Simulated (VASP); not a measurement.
# K2Hg7 (K2Hg7 (P-3m1)) (P-3m1) in VASP: relaxation of cell and atoms with PBEsol

Aim: the relaxation of cell and atoms of K2Hg7 (K2Hg7 (P-3m1)) with PBEsol.

Program: VASP 6.6.1. These are calculated values, not measurements. Logs are shortened: lines on timing, memory, paths and dates and some standing lists are left out, and cuts for length are marked.

### Step 1. The cell of the first run

The structure is trigonal, space group P-3m1 (No. 164). Conventional cell: a = 6.960 Å, b = 6.960 Å, c = 6.351 Å, α = 90.00°, β = 90.00°, γ = 120.00°. Within 4.8 Å of K (site symmetry 3m) lie 15 Hg at 3.62 to 4.14 Å and 3 K at 4.50 Å. Hg (site symmetry m) has 7 Hg at 3.04 to 3.80 Å and 4 K at 3.62 to 3.71 Å within 4.0 Å. Within 4.0 Å of Hg (site symmetry -3m) lie 6 Hg at 3.04 Å.

### Step 2. Relaxation of cell and atoms, PBEsol

Input file INCAR:

```
SYSTEM = K2Hg7
  ALGO = Normal
  EDIFF = 1E-6
  EDIFFG = -0.01
  ENCUT = 600
  GGA = PS
  IBRION = 2
  ISIF = 3
  ISMEAR = -1
  KPAR = 4
  LASPH = .TRUE.
  LCHARG = .FALSE.
  LREAL = .FALSE.
  LWAVE = .FALSE.
  NELM = 80
  NSW = 80
  PREC = Accurate
  SIGMA = 0.05
```

Input file KPOINTS:

```
k-points
0
G
  7 7 6
  0 0 0
```

Input file POSCAR:

```
K2Hg7
1.0
    6.9596783000      0.0000000000      0.0000000000
   -3.4798392000      6.0272583000      0.0000000000
    0.0000000000      0.0000000000      6.3513746000
K Hg
2 7
Direct
    0.3333333300      0.6666666700      0.8401866800
    0.6666666700      0.3333333300      0.1598133200
    0.1819524000      0.3639048100      0.3320900800
    0.6360951900      0.8180476000      0.3320900800
    0.1819524000      0.8180476000      0.3320900800
    0.8180476000      0.6360951900      0.6679099200
    0.8180476000      0.1819524000      0.6679099200
    0.3639048100      0.1819524000      0.6679099200
    0.0000000000      0.0000000000      0.0000000000
```

Potentials or basis: VASP PAW PBE potentials, release 64 (K_sv, Hg).

Run with:

```sh
$ cat potpaw_PBE.64/K_sv/POTCAR potpaw_PBE.64/Hg/POTCAR > POTCAR
$ mpirun -np 4 vasp_std > vasp.out
```

OUTCAR:

```text
SYSTEM = K2Hg7
   EDIFF = 1E-6
   EDIFFG = -0.01
   ENCUT = 600
   GGA = PS
   IBRION = 2
   ISIF = 3
   ISMEAR = -1
   LASPH = .TRUE.
   LREAL = .FALSE.
   NELM = 80
   NSW = 80
   PREC = Accurate

 ion  position               nearest neighbor table
   1  0.333  0.667  0.840-   4 3.62   5 3.62   3 3.62   6 3.65   8 3.65   7 3.65   7 3.65   6 3.65
                             8 3.65   4 3.71   5 3.71   3 3.71
   2  0.667  0.333  0.160-   8 3.62   7 3.62   6 3.62   3 3.65   4 3.65   5 3.65   5 3.65   3 3.65
                             4 3.65   8 3.71   7 3.71   6 3.71
   3  0.182  0.364  0.332-   9 3.04   7 3.06   8 3.06   4 3.16   5 3.16   1 3.62   2 3.65   2 3.65
                             1 3.71   4 3.80   5 3.80
   4  0.636  0.818  0.332-   9 3.04   7 3.06   6 3.06   5 3.16   3 3.16   1 3.62   2 3.65   2 3.65
                             1 3.71   5 3.80   3 3.80
   5  0.182  0.818  0.332-   9 3.04   6 3.06   8 3.06   4 3.16   3 3.16   1 3.62   2 3.65   2 3.65
                             1 3.71   4 3.80   3 3.80
   6  0.818  0.636  0.668-   9 3.04   5 3.06   4 3.06   8 3.16   7 3.16   2 3.62   1 3.65   1 3.65
                             2 3.71   8 3.80   7 3.80
   7  0.818  0.182  0.668-   9 3.04   3 3.06   4 3.06   8 3.16   6 3.16   2 3.62   1 3.65   1 3.65
                             2 3.71   8 3.80   6 3.80
   8  0.364  0.182  0.668-   9 3.04   5 3.06   3 3.06   7 3.16   6 3.16   2 3.62   1 3.65   1 3.65
                             2 3.71   7 3.80   6 3.80
   9  0.000  0.000  0.000-   5 3.04   7 3.04   4 3.04   8 3.04   3 3.04   6 3.04

  LATTYP: Found a hexagonal cell.
 ALAT       =     6.9596783000
 C/A-ratio  =     0.9125960032

  Lattice vectors:

 A1 = (   6.9596783000,   0.0000000000,   0.0000000000)
 A2 = (  -3.4798392000,   6.0272583000,   0.0000000000)
 A3 = (   0.0000000000,   0.0000000000,   6.3513746000)

Analysis of symmetry for initial positions (statically):
=====================================================================
 Subroutine PRICEL returns:
 Original cell was already a primitive cell.

 Routine SETGRP: Setting up the symmetry group for a
 hexagonal supercell.

 Subroutine GETGRP returns: Found 12 space group operations
 (whereof 12 operations were pure point group operations)
 out of a pool of 24 trial point group operations.

The static configuration has the point symmetry D_3d.

Analysis of symmetry for dynamics (positions and initial velocities):
=====================================================================
 Subroutine PRICEL returns:
 Original cell was already a primitive cell.

 Routine SETGRP: Setting up the symmetry group for a
 hexagonal supercell.

 Subroutine GETGRP returns: Found 12 space group operations
 (whereof 12 operations were pure point group operations)
 out of a pool of 24 trial point group operations.

The dynamic configuration has the point symmetry D_3d.

 Subroutine INISYM returns: Found 12 space group operations
 (whereof 12 operations are pure point group operations),
 and found     1 'primitive' translations

----------------------------------------------------------------------------------------

                                     Primitive cell

  volume of cell :     266.4261

  direct lattice vectors                    reciprocal lattice vectors
     6.959678300  0.000000000  0.000000000     0.143684802  0.082956459  0.000000000
    -3.479839200  6.027258300  0.000000000     0.000000000  0.165912916  0.000000000
     0.000000000  0.000000000  6.351374600     0.000000000  0.000000000  0.157446232

  length of vectors
     6.959678300  6.959678403  6.351374600     0.165912918  0.165912916  0.157446232

  position of ions in fractional coordinates (direct lattice)
     0.333333330  0.666666670  0.840186680
     0.666666670  0.333333330  0.159813320
     0.181952400  0.363904810  0.332090080
     0.636095190  0.818047600  0.332090080
     0.181952400  0.818047600  0.332090080
     0.818047600  0.636095190  0.667909920
     0.818047600  0.181952400  0.667909920
     0.363904810  0.181952400  0.667909920
     0.000000000  0.000000000  0.000000000

  ion indices of the primitive-cell ions
   primitive index   ion index
                 1           1
                 2           2
                 3           3
                 4           4
                 5           5
                 6           6
                 7           7
                 8           8
                 9           9

----------------------------------------------------------------------------------------

 KPOINTS: k-points

Automatic generation of k-mesh.
 Grid dimensions read from file:
 generate k-points for:    7    7    6

 Generating k-lattice:

  Cartesian coordinates                     Fractional coordinates (reciprocal lattice)
     0.020526400  0.011850923  0.000000000     0.142857143  0.000000000  0.000000000
     0.000000000  0.023701845  0.000000000     0.000000000  0.142857143  0.000000000
     0.000000000  0.000000000  0.026241039     0.000000000  0.000000000  0.166666667

  Length of vectors
     0.023701845  0.023701845  0.026241039

  Shift w.r.t. Gamma in fractional coordinates (k-lattice)
     0.000000000  0.000000000  0.000000000

 Subroutine IBZKPT returns following result:
 ===========================================

 Found     40 irreducible k-points:

 Following reciprocal coordinates:
            Coordinates               Weight
  0.000000  0.000000  0.000000      1.000000
  0.142857  0.000000  0.000000      6.000000
  0.285714 -0.000000  0.000000      6.000000
  0.428571  0.000000  0.000000      6.000000
  0.142857  0.142857  0.000000      6.000000
  0.285714  0.142857  0.000000     12.000000
[... 16 lines left out ...]
  0.000000  0.142857  0.333333      6.000000
  0.285714 -0.000000  0.333333      6.000000
 [... further k-points ...]
   k-points           NKPTS =     40   k-points in BZ     NKDIM =     40   number of bands    NBANDS=     61
   number of dos      NEDOS =    301   number of ions     NIONS =      9
   total plane-waves  NPLWV = 169344
   dimension x,y,z NGX =    56 NGY =   56 NGZ =   54
   dimension x,y,z NGXF=   112 NGYF=  112 NGZF=  108
   ions per type =               2   7
   NGX,Y,Z   is equivalent  to a cutoff of  13.38, 13.38, 14.13 a.u.
   NGXF,Y,Z  is equivalent  to a cutoff of  26.75, 26.75, 28.27 a.u.
 SYSTEM =  K2Hg7
   PREC   = accura    normal or accurate (medium, high low for compatibility)
   ISTART =      0    job   : 0-new  1-cont  2-samecut
   ICHARG =      2    charge: 1-file 2-atom 10-const
   ISPIN  =      1    spin polarized calculation?
   LNONCOLLINEAR =      F non collinear calculations
   LSORBIT =      F    spin-orbit coupling
   LASPH  =      T    aspherical Exc in radial PAW
   ENCUT  =  600.0 eV  44.10 Ry    6.64 a.u.  13.90 13.90 12.69*2*pi/ulx,y,z
   NELM   =     80;   NELMIN=  2; NELMDL= -5     # of ELM steps
   EDIFF  = 0.1E-05   stopping-criterion for ELM
   LREAL  =      F    real-space projection
   EDIFFG = -.1E-01   stopping-criterion for IOM
   NSW    =     80    number of steps for IOM
   IBRION =      2    ionic relax: 0-MD 1-quasi-New 2-CG
   NFREE  =      1    steps in history (QN), initial steepest desc. (CG)
   ISIF   =      3    stress and relaxation
   ISYM   =      2    0-nonsym 1-usesym 2-fastsym
   POTIM  = 0.5000    time-step for ionic-motion
   TEBEG  =    0.0;   TEEND  =   0.0 temperature during run
   PSTRESS=    0.0 pullay stress
   NELECT =     102.0000    total number of electrons
   NUPDOWN=      -1.0000    fix difference up-down
   EMIN   =  10.00;   EMAX   =-10.00  energy-range for DOS
   EFERMI =   0.00;   METHOD = LEGACY
   ISMEAR =    -1;   SIGMA  =   0.05  broadening in eV -4-tet -1-fermi 0-gaus
   EFERMI_NEDOS =   21; number of points for ismear=-14 and -15
   IALGO  =     38    algorithm
   IMIX   =      4    mixing-type and parameters
     AMIX     =   0.40;   BMIX     =  1.00
     AMIX_MAG =   1.60;   BMIX_MAG =  1.00
  volume/ion in A,a.u.               =      29.60       199.77
  Fermi-wavevector in a.u.,A,eV,Ry     =   1.188728  2.246371 19.226057  1.413075
  Thomas-Fermi vector in A             =   2.324852
   LORBIT       =      0    0 simple, 1 ext, 2 COOP (PROOUT), +10 PAW based schemes
   GGA     = PS    functional components
   LHFCALC =     F    Hartree Fock is set to
   AEXX    =    0.0000 exact exchange contribution
   IVDW    =     0    specifies the selected vdW correction
   LEPSILON=     F    determine dielectric tensor
   LRPA    =     F    only Hartree local field effects (RPA)
 conjugate gradient relaxation of ions
 non-spin polarized calculation
  energy-cutoff  :      600.00
  volume of cell :      266.43
 maximum number of plane-waves:      8924
   NGX = 27   NGY = 27   NGZ = 25

--------------------------------------- Ionic step        1  -------------------------------------------

 number of electron     102.0000001 magnetization

 Free energy of the ion-electron system (eV)
  ---------------------------------------------------
  ext. energy  EPLUGINS =         0.00000000
  ---------------------------------------------------
  free energy    TOTEN  =        -8.18230871 eV

  energy without entropy =       -8.16228192  energy(sigma->0) =       -8.17229531

------------------------ aborting loop because EDIFF is reached ----------------------------------------

  FORCE on cell =-STRESS in cart. coord.  units (eV):
  Direction    XX          YY          ZZ          XY          YZ          ZX
  --------------------------------------------------------------------------------------
  -------------------------------------------------------------------------------------
  Total       -2.0902486     -2.0902486     -1.7391529      0.0000000      0.0000000      0.0000000
  in kB      -12.5699000    -12.5699004    -10.4585545      0.0000001      0.0000000      0.0000000
  external PRESSURE =     -11.8661183 kB  Pullay stress =       0.0000000 kB
[... 110 lines left out ...]
  FREE ENERGIE OF THE ION-ELECTRON SYSTEM (eV)
  ---------------------------------------------------
  free  energy   TOTEN  =        -8.2410809130 eV

  energy  without entropy=       -8.2159848025  energy(sigma->0) =       -8.22853286

[... ionic steps 4 to 8 ...]

--------------------------------------- Ionic step        9  -------------------------------------------

 number of electron     101.9999993 magnetization

------------------------ aborting loop because EDIFF is reached ----------------------------------------

  FORCE on cell =-STRESS in cart. coord.  units (eV):
  Direction    XX          YY          ZZ          XY          YZ          ZX
  --------------------------------------------------------------------------------------
  -------------------------------------------------------------------------------------
  Total       -0.0383000     -0.0383000     -0.0395799      0.0000000     -0.0000000     -0.0000000
  in kB       -0.2438058     -0.2438058     -0.2519534      0.0000000     -0.0000000     -0.0000000
  external PRESSURE =      -0.2465217 kB  Pullay stress =       0.0000000 kB
[... 71 lines left out ...]
  energy  without entropy=       -8.2183160344  energy(sigma->0) =       -8.23128858

--------------------------------------- Ionic step       11  -------------------------------------------

 number of electron     101.9999992 magnetization

 Free energy of the ion-electron system (eV)
  ---------------------------------------------------
  ext. energy  EPLUGINS =         0.00000000
  ---------------------------------------------------
  free energy    TOTEN  =        -8.24435370 eV

  energy without entropy =       -8.21834727  energy(sigma->0) =       -8.23135048

 E-fermi :   1.9393     XC(G=0):  -9.7273

 val. band max:        1.9324248886   @ k =   0.4286   0.1429   0.3333
 cond. band min:       1.9588983002   @ k =   0.0000   0.1429   0.3333
 fundamental gap:      0.0264734116
 Fermi energy:         1.9392765946

 k-point     1 :       0.0000    0.0000    0.0000
  band No.  band energies     occupation
      1     -28.8360      2.00000
      2     -28.8301      2.00000
      3     -12.4537      2.00000
      4     -12.4537      2.00000
      5     -12.4467      2.00000
      6     -12.4286      2.00000
[... 1525 lines left out ...]
     60       6.7021      0.00000
     61       6.7680      0.00000

 [... further k-points ...]
[... 5 lines left out ...]
  --------------------------------------------------------------------------------------
  -------------------------------------------------------------------------------------
  Total       -0.0025270     -0.0025270     -0.0137405      0.0000000      0.0000000     -0.0000000
  in kB       -0.0160903     -0.0160903     -0.0874910      0.0000000      0.0000000     -0.0000000
  external PRESSURE =      -0.0398905 kB  Pullay stress =       0.0000000 kB
[... 24 lines left out ...]
  FREE ENERGIE OF THE ION-ELECTRON SYSTEM (eV)
  ---------------------------------------------------
  free  energy   TOTEN  =        -8.2443536978 eV

  energy  without entropy=       -8.2183472675  energy(sigma->0) =       -8.23135048

 reached required accuracy - stopping structural energy minimisation
```

Run time: 28 min. Hardware: 4 MPI ranks of Intel Xeon Platinum 8488C (Sapphire Rapids), shared host; peak memory 0.86 GiB.

What came out:

| Quantity | Value |
| --- | --- |
| Free energy | -8.2444 eV |
| Relaxed volume | 27.96 Å³/atom |
| Relaxed cell | a = 6.771 Å, b = 6.771 Å, c = 6.338 Å, α = 90.00°, β = 90.00°, γ = 120.00° |
| Space group after relaxing (to 0.05 Å) | P-3m1 (No. 164) |
| Energy gained by relaxing | 6.9 meV/atom |
| Ionic steps | 11 |
| Pressure after relaxing | 0.0 GPa |
| Largest force after relaxing | 0.009 eV/Å |
| Band gap on the k mesh | zero (band 51 reaches 2.27 eV, above the bottom of band 52 at 1.40 eV) |

Forces in eV/Å, atoms in the order of the input:
```
K    0.000  0.000  0.009
K    0.000  0.000 -0.009
Hg   0.000  0.000  0.003
Hg   0.000  0.000  0.003
Hg   0.000  0.000  0.003
Hg   0.000  0.000 -0.003
Hg   0.000  0.000 -0.003
Hg   0.000  0.000 -0.003
Hg   0.000  0.000  0.000
```

Step by step:
```
step  energy change (eV)  largest force (eV/Å)  pressure (GPa)  volume (Å³)
   1              0.0000                0.0357           -1.19       266.43
   2             -0.0471                0.0105           -0.57       258.06
   3             -0.0588                0.0173            0.01       251.77
   4             -0.0597                0.0113            0.00       251.71
   5             -0.0608                0.0266            0.00       251.52
   6             -0.0612                0.0196            0.01       251.48
   7             -0.0618                0.0150            0.01       251.38
   8             -0.0618                0.0152            0.02       251.36
   9             -0.0619                0.0126           -0.02       251.69
  10             -0.0620                0.0114           -0.03       251.79
  11             -0.0620                0.0094            0.00       251.62
```

Final structure:
```yaml
crystal:
  lattice:
    - [6.77060, 0.00000, 0.00000]
    - [-3.38530, 5.86351, 0.00000]
    - [0.00000, 0.00000, 6.33821]
  atoms:
    - { symbol: K, position: [0.33333, 0.66667, 0.84249] }
    - { symbol: K, position: [0.66667, 0.33333, 0.15751] }
    - { symbol: Hg, position: [0.18130, 0.36260, 0.33236] }
    - { symbol: Hg, position: [0.63740, 0.81870, 0.33236] }
    - { symbol: Hg, position: [0.18130, 0.81870, 0.33236] }
    - { symbol: Hg, position: [0.81870, 0.63740, 0.66764] }
    - { symbol: Hg, position: [0.81870, 0.18130, 0.66764] }
    - { symbol: Hg, position: [0.36260, 0.18130, 0.66764] }
    - { symbol: Hg, position: [0.00000, 0.00000, 0.00000] }
```

Caveat: the PAW data sets were made with another functional, which shifts forces and pressure a little; spin-orbit coupling is left out, which moves the levels of the heavy elements.
